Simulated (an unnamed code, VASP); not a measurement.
# Cross-check of Ti3GeC2 between VASP and the unnamed code, part 2 of 2

Wanted: the spread between two codes on one cell, functional and k mesh. The cell is taken from a series of runs on this material, whose earlier steps may have relaxed, scaled, displaced or heated it; both programs get it as it stands.

VASP 6.6.1 and the unnamed code.

So far: The structure; VASP: relaxation of cell and atoms, PBE.

## 3. The unnamed code: relaxation of cell and atoms, PBE

Level of this step: the unnamed code beside VASP: Kohn-Sham DFT, plane waves, PBE (unnamed code).

The unnamed code runs on its default PAW (the set named soft_2) files.

The same cell, functional, mesh and smearing now go to the unnamed code, which takes its cutoff from its data sets.

input.yaml reads:

```yaml
crystal:
  lattice:
    - [3.0923223034, 0.0, 0.0]
    - [-1.5461611517, 2.6780296715, 0.0]
    - [0.0, 0.0, 17.81360626]
  atoms:
    - { symbol: Ti, position: [0.66666667, 0.33333333, 0.86700456] }
    - { symbol: Ti, position: [0.33333333, 0.66666667, 0.13299544] }
    - { symbol: Ti, position: [0.33333333, 0.66666667, 0.36700456] }
    - { symbol: Ti, position: [0.66666667, 0.33333333, 0.63299544] }
    - { symbol: Ti, position: [0.0, 0.0, 0.0] }
    - { symbol: Ti, position: [0.0, 0.0, 0.5] }
    - { symbol: Ge, position: [0.0, 0.0, 0.75] }
    - { symbol: Ge, position: [0.0, 0.0, 0.25] }
    - { symbol: C, position: [0.66666667, 0.33333333, 0.427978] }
    - { symbol: C, position: [0.33333333, 0.66666667, 0.572022] }
    - { symbol: C, position: [0.33333333, 0.66666667, 0.927978] }
    - { symbol: C, position: [0.66666667, 0.33333333, 0.072022] }
kpoints:
  mp_grid: { grid: [12, 12, 2] }
hamiltonian:
  xc: pbe
scf:
  occupations: { method: gaussian, width: 0.1 }
output:
  forces: true
  stress: true
  eigenvalues: true
relax:
  adjacent_minimum: "off"
  f_tol: 0.005
  max_steps: 60
  cell: { stress_tol: 0.03 }
```

On the command line:

```sh
$ dft run input.yaml --threads 4 --pin off --max-ram 16384MiB --backend cpu --events-out ev --progress --plain --runs-dir out
```

Numbers of over 12 decimals in the logs are rounded to 6 here.

What it wrote:

```text
Engine: dft, aarch64-unknown-linux-gnu
Pseudopotentials: kind: paw
Pseudopotential: Ti, paw, valence charge 12, recommended cutoff 420 eV (normal), Ti.paw
Pseudopotential: Ge, paw, valence charge 14, recommended cutoff 420 eV (normal), Ge.paw
Pseudopotential: C, paw, valence charge 4, recommended cutoff 420 eV (normal), C.paw
Functional definition: PBE
  parameter kappa = 0.804
  parameter beta = 0.066725
  exchange = pbe_x(kappa = kappa, mu = beta*pi^2/3)
  correlation = pbe_c(beta = beta)
Crystal: 12 atoms, lattice volume = 147.520 Å³
Basis set: ecut = 420 eV, 2879 PW (Γ), exchange–correlation on 48×48×240 points (8 copies of the dense FFT grid, shifted against one another)
Bands: 70, of which v1, the nominal top of the filled ones, is band 58 counted from 1 (57 counted from 0)
Symmetry: 24 space group operations
Space group: P63/mmc (ITA 194), of the structure as read, at distance tolerance 5.3e-5 Å
k-points: 38 of 288
Non-local potential: Ti, projectors of the file, l = 0: 3, l = 1: 2, l = 2: 3, l = 3: 1
Non-local potential: Ge, projectors of the file, l = 0: 2, l = 1: 2, l = 2: 3, l = 3: 1
Non-local potential: C, projectors of the file, l = 0: 2, l = 1: 2, l = 2: 1
PAW form: soft (Blöchl's): semilocal exchange-correlation on the pseudo side does not see the compensation charge
PAW one-centre angular grid: Ti, 590 points (default); XC on 64 Gauss nodes
PAW one-centre angular grid: Ge, 590 points (default); XC on 64 Gauss nodes
PAW one-centre angular grid: C, 110 points (default); XC on 64 Gauss nodes
Initial density: superposition of atomic densities (neutral atoms: chi_scale 0, normalization atom), corrected by the library's trained network
Initial wavefunctions: pseudopotential atomic-orbital guess
Functional: x = pbe(κ = 0.804, μ = 0.219515), c = pbe(β = 0.066725)
SCF iter   1: F=—  HF=-24602.029393 eV  |F-HF|=—  |Δ(HF+E_count)|=         —  Δρ=3.30e-3  dr2=1.15e-1  ethr=1.77e-3  ⟨swp⟩=4.6  Hψ=9878  notcnv=0
preconditioner: auto → Kerker (q_TF=auto, 2.621 Å⁻¹)  [metal: Δε(μ)=0.027 eV  Ē_g=12.001 eV  σ=0.100 eV  W_gap=0.15  n_scr=56 (ndim 8)  ℏωp=25.2 eV  f_vac=0.000  D(μ)=5.05/eV (n_scr^D=44)]
SCF iter   2: F=—  HF=-24602.021583 eV  |F-HF|=—  |Δ(HF+E_count)|=   7.81e-3  Δρ=1.83e-3  dr2=5.47e-2  ethr=9.94e-5  ⟨swp⟩=1.0  Hψ=3078  notcnv=0
SCF iter   3: F=—  HF=-24602.016343 eV  |F-HF|=—  |Δ(HF+E_count)|=   5.24e-3  Δρ=1.03e-3  dr2=6.14e-3  ethr=4.72e-5  ⟨swp⟩=2.0  Hψ=2810  notcnv=0
SCF iter   4: F=—  HF=-24602.015513 eV  |F-HF|=—  |Δ(HF+E_count)|=   8.30e-4  Δρ=2.92e-4  dr2=2.96e-4  ethr=5.29e-6  ⟨swp⟩=2.0  Hψ=3104  notcnv=0
SCF iter   5: F=—  HF=-24602.015481 eV  |F-HF|=—  |Δ(HF+E_count)|=   3.20e-5  Δρ=1.02e-4  dr2=1.88e-5  ethr=2.55e-7  ⟨swp⟩=2.0  Hψ=3729  notcnv=0
SCF iter   6: F=—  HF=-24602.015714 eV  |F-HF|=—  |Δ(HF+E_count)|=   2.33e-4  Δρ=4.58e-5  dr2=3.27e-6  ethr=1.62e-8  ⟨swp⟩=2.0  Hψ=3825  notcnv=0  defer=8
SCF iter   7: F=—  HF=-24602.015713 eV  |F-HF|=—  |Δ(HF+E_count)|=   8.64e-7  Δρ=1.39e-5  dr2=4.92e-7  ethr=2.82e-9  ⟨swp⟩=2.1  Hψ=3712  notcnv=0  defer=8
SCF iter   8: F=-24602.015713 eV  HF=-24602.015713 eV  |F-HF|=1.02e-8  |Δ(HF+E_count)|=   5.00e-8  Δρ=3.01e-6  dr2=2.17e-8  ethr=8.62e-11  ⟨swp⟩=9.4  Hψ=10015  notcnv=0
SCF 1 converged in 8 iterations: F = -24602.015713 eV  dr2 = 2.17e-8
  greatest PAW one-centre occupation: 0.999 electrons in one spin orbital (limit 2), on the Ti atom at site 5 (counted from 0), in its partial waves of l = 0
relax step   1: F+E_penalty+E_count = -24602.01571264 eV  Δ(F+E_penalty+E_count) = +0.000e0 eV  max|allowed force component| = 1.225e-1 eV/Å  Δτ_max = 0.0000 Å  P = +1.012 GPa  Ω = 147.520 Å³  (8 SCF iters, dr2 threshold 1.00e-7 eV, accepted)
[...]
relax step   5: F+E_penalty+E_count = -24602.02291567 eV  Δ(F+E_penalty+E_count) = +1.047e-6 eV  max|allowed force component| = 2.015e-3 eV/Å  Δτ_max = 0.0002 Å  P = +0.006 GPa  Ω = 148.613 Å³  energy of the carried Pulay correction = -1.072e-3 eV  (6 SCF iters, dr2 threshold 9.38e-9 eV, accepted)
[...]
relax step   6: F+E_penalty+E_count = -24602.02403290 eV  Δ(F+E_penalty+E_count) = -1.117e-3 eV  max|allowed force component| = 2.057e-3 eV/Å  Δτ_max = 0.0000 Å  P = +0.014 GPa  Ω = 148.613 Å³  stress off target by 1.43e-2 GPa  SCF on the basis re-selected at this cell (its energy is not comparable with the rows above)  (6 SCF iters)
basis re-selected at this cell: Δ(F+E_penalty+E_count) = -1.117e-3 eV, ΔP = +0.008 GPa vs the last step (what re-selecting the basis moved, of the pressure what is left beyond the Pulay correction that the steps carried, after the strain that the cell walked since its last selection, with what the two solves' SCF thresholds leave and, on support functions, any second-order correction that the steps lacked; it is no m [...]
SCF converged after 6 iterations
Free energy (F): -24602.024033 eV
Harris-Foulkes:  -24602.024033 eV  (|F-HF|=7.28e-12)
Internal energy: -24601.998445 eV  (E = F + TS)
E sigma→0 (E₀):  -24602.011239 eV
Entropy (-TS):   -0.025588 eV (-2.132 meV/atom)
Fermi energy:    14.231101 eV
--- Per-component energies (eV) ---
  E_band       = -929.204466
  E_kinetic    = 2221.906002
  E_local      = -8876.643387  (includes V_loc(G=0)·N_el)
  E_nonlocal   = 979.236189
  E_hartree    = 3763.103183
  E_xc         = -938.859539
  E_vxc        = -1113.718473  (∫ρ·V_xc dr)
  E_paw        = -10714.792068  (= ΣΔE_a)
  E_vpaw       = -1666.192829  (= ΣTr[D̂ρ^β])
  E_aug_tail   = 0.001684  (compensation charges beyond the density's cutoff)
  E_ewald      = -11035.950509
  E_smearing   = -0.025588  (= −TS)
  E_closure    = -0.000000  (closes the sum)
  Σ components = -24602.024033   (vs F -24602.024033, Δ=0.00e0)
--- Forces (eV/Å), atoms counted from 1 ---
  atom   1  Ti     0.00000000     0.00000000    -0.00166667
  atom   2  Ti    -0.00000000    -0.00000000     0.00166667
  atom   3  Ti    -0.00000000    -0.00000000    -0.00166667
  atom   4  Ti    -0.00000000     0.00000000     0.00166667
  atom   5  Ti     0.00000000    -0.00000000     0.00000000
  atom   6  Ti     0.00000000     0.00000000     0.00000000
  atom   7  Ge    -0.00000000    -0.00000000     0.00000000
  atom   8  Ge    -0.00000000     0.00000000     0.00000000
  atom   9  C      0.00000000     0.00000000     0.00205671
  atom  10  C      0.00000000    -0.00000000    -0.00205671
  atom  11  C      0.00000000    -0.00000000     0.00205671
  atom  12  C      0.00000000     0.00000000    -0.00205671
  max |Σ_I F_I| component: 8.33e-17 eV/Å
--- Stress (GPa, compression-positive) ---
        0.014324       0.000000       0.000000
        0.000000       0.014324       0.000000
        0.000000       0.000000       0.012886
  P = ⅓ Tr σ = 0.0138 GPa (0.138 kbar)
--- Band table (eV; the first three rows and the last of 38) ---
  k-point 0: bands = [... 54 lower, 14.6310, 14.6577, 14.6577, 14.6781, 14.6781, 14.7880, 15.5520, 15.5520, ... 8 higher]
  k-point 1: bands = [... 54 lower, 14.6678, 14.6678, 14.6678, 14.6678, 14.7164, 14.7164, 15.6062, 15.6062, ... 8 higher]
  k-point 2: bands = [... 54 lower, 14.4448, 14.4840, 14.5719, 14.7257, 14.7644, 14.8390, 15.1115, 15.3550, ... 8 higher]
  k-point 37: bands = [... 54 lower, 11.9192, 11.9192, 12.1238, 12.1238, 14.3367, 14.3367, 15.2380, 15.2380, ... 8 higher]
--- Relaxed structure (5 steps of the walk, 5 accepted, 1 SCFs on fresh bases) ---
  F+E_penalty+E_count = -24602.02403290 eV   max|allowed force component| = 2.057e-3 eV/Å   (the final SCF, on the basis selected at the relaxed cell)
  cell:  # Å, volume = 148.6127 Å³
    - [3.095886, 0, 0.0]
    - [-1.547943, 2.681116, 0.0]
    - [0.0, 0.0, 17.904221]
  atoms:
    - { symbol: Ti, position: [0.666667, 0.333333, 0.867859] }
    - { symbol: Ti, position: [0.333333, 0.666667, 0.132141] }
    - { symbol: Ti, position: [0.333333, 0.666667, 0.367859] }
    - { symbol: Ti, position: [0.666667, 0.333333, 0.632141] }
    - { symbol: Ti, position: [0, 0, 0] }
    - { symbol: Ti, position: [0, 0, 0.5] }
    - { symbol: Ge, position: [0, 0, 0.75] }
    - { symbol: Ge, position: [0, 0, 0.25] }
    - { symbol: C, position: [0.666667, 0.333333, 0.428419] }
    - { symbol: C, position: [0.333333, 0.666667, 0.571581] }
    - { symbol: C, position: [0.333333, 0.666667, 0.928419] }
    - { symbol: C, position: [0.666667, 0.333333, 0.071581] }
```

The job ended after 31 s (4 threads of Arm Neoverse V2, shared host; peak memory 0.78 GiB).

Reading the cycles: dr2 is the Hartree energy of the density residual (eV), the measure of convergence; HF is the Harris–Foulkes estimate of the energy, which meets the free energy F at convergence.

## 4. Side by side

Known differences besides the potentials themselves: the cutoff is 420 eV in the unnamed code and 600 eV in VASP; the unnamed code adds a Pulay correction to the stress that steers its cell, VASP none. Total energies have different zeros and are not compared.

Compared:

```csv
quantity,unnamed code,VASP,difference
volume (Å³),148.61,148.68,-0.05 %
"edge a after relaxation, in the typed setting (Å)",3.096,3.096,-0.02 %
"edge c after relaxation, in the typed setting (Å)",17.904,17.906,-0.01 %
```

## 5. What came out

| Item | Value |
| --- | --- |
| difference in volume (relaxation of cell and atoms, PBE) | -0.048 % |

The difference in volume is -0.048 % (relaxation of cell and atoms, PBE), within the 1.2 % picked in this series as the mark of a large difference, as far as the stopping tolerances let one tell. Such differences can come from data sets, numerical settings and the points named under the comparisons, not from the functional's error against experiment.

[Lines on the potential files, build, host, timing and source positions are cut from VASP's logs without a mark.]

[Logs are printed without paths, hosts, clocks, repeated set-up lines and the standing remarks that a program may print on its own settings, such as how far it seeks lower states.]

[Hosts, paths, dates, database ids (printed as entryN), source tags and the programs' standing remarks are cut or masked in the printed files.]

[VASP runs that did not converge can be left out without a line of their own.]
